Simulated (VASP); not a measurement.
KNaCl2, 4 atoms in the cell. Symmetry: R3m, No. 160, trigonal system. Conventional cell: a = 4.173 Å, b = 4.173 Å, c = 20.848 Å, α = 90.00°, β = 90.00°, γ = 120.00°. K (site symmetry 3m) has 6 Cl at 3.08 to 3.10 Å as nearest neighbours. Cl (site symmetry 3m) has 3 Na at 2.86 Å and 3 K at 3.08 Å as nearest neighbours. Cl (site symmetry 3m) has 3 Na at 2.86 Å and 3 K at 3.10 Å as nearest neighbours. Na (site symmetry 3m) is surrounded by 6 Cl at 2.86 Å. The cell comes from a database or a generator and needn't be the stable form of this composition.

* Program: VASP 6.6.1
* Task: single point
* Functional: PBE
* Potentials or basis: VASP PAW PBE potentials, release 64 (K_sv, Cl, Na_pv)
* Cutoff: 520 eV
* k mesh: 6 × 6 × 6
* Occupations: gaussian, width 0.1 eV
* Spin: no spin polarisation
* Dipole correction: no
* Further INCAR settings: ALGO = Normal; EDIFF = 1e-06; NBANDS = 23

Potentials or basis: VASP PAW PBE potentials, release 64 (K_sv, Cl, Na_pv).

Launch:

```bash
$ cat potpaw_PBE.64/K_sv/POTCAR potpaw_PBE.64/Cl/POTCAR potpaw_PBE.64/Na_pv/POTCAR > POTCAR
$ mpirun -np 1 vasp_std > vasp.out
```

Hardware: 1 thread of Intel(R) Xeon(R) 6975P-C (Granite Rapids), on a shared host.

**Question.** How long does it take, and how much memory?

**Answer.** It took 2.1 min on 1 thread of Intel(R) Xeon(R) 6975P-C (Granite Rapids), with other jobs on the host, peak memory 0.45 GiB. Counts: scf iterations 14, k points 32.
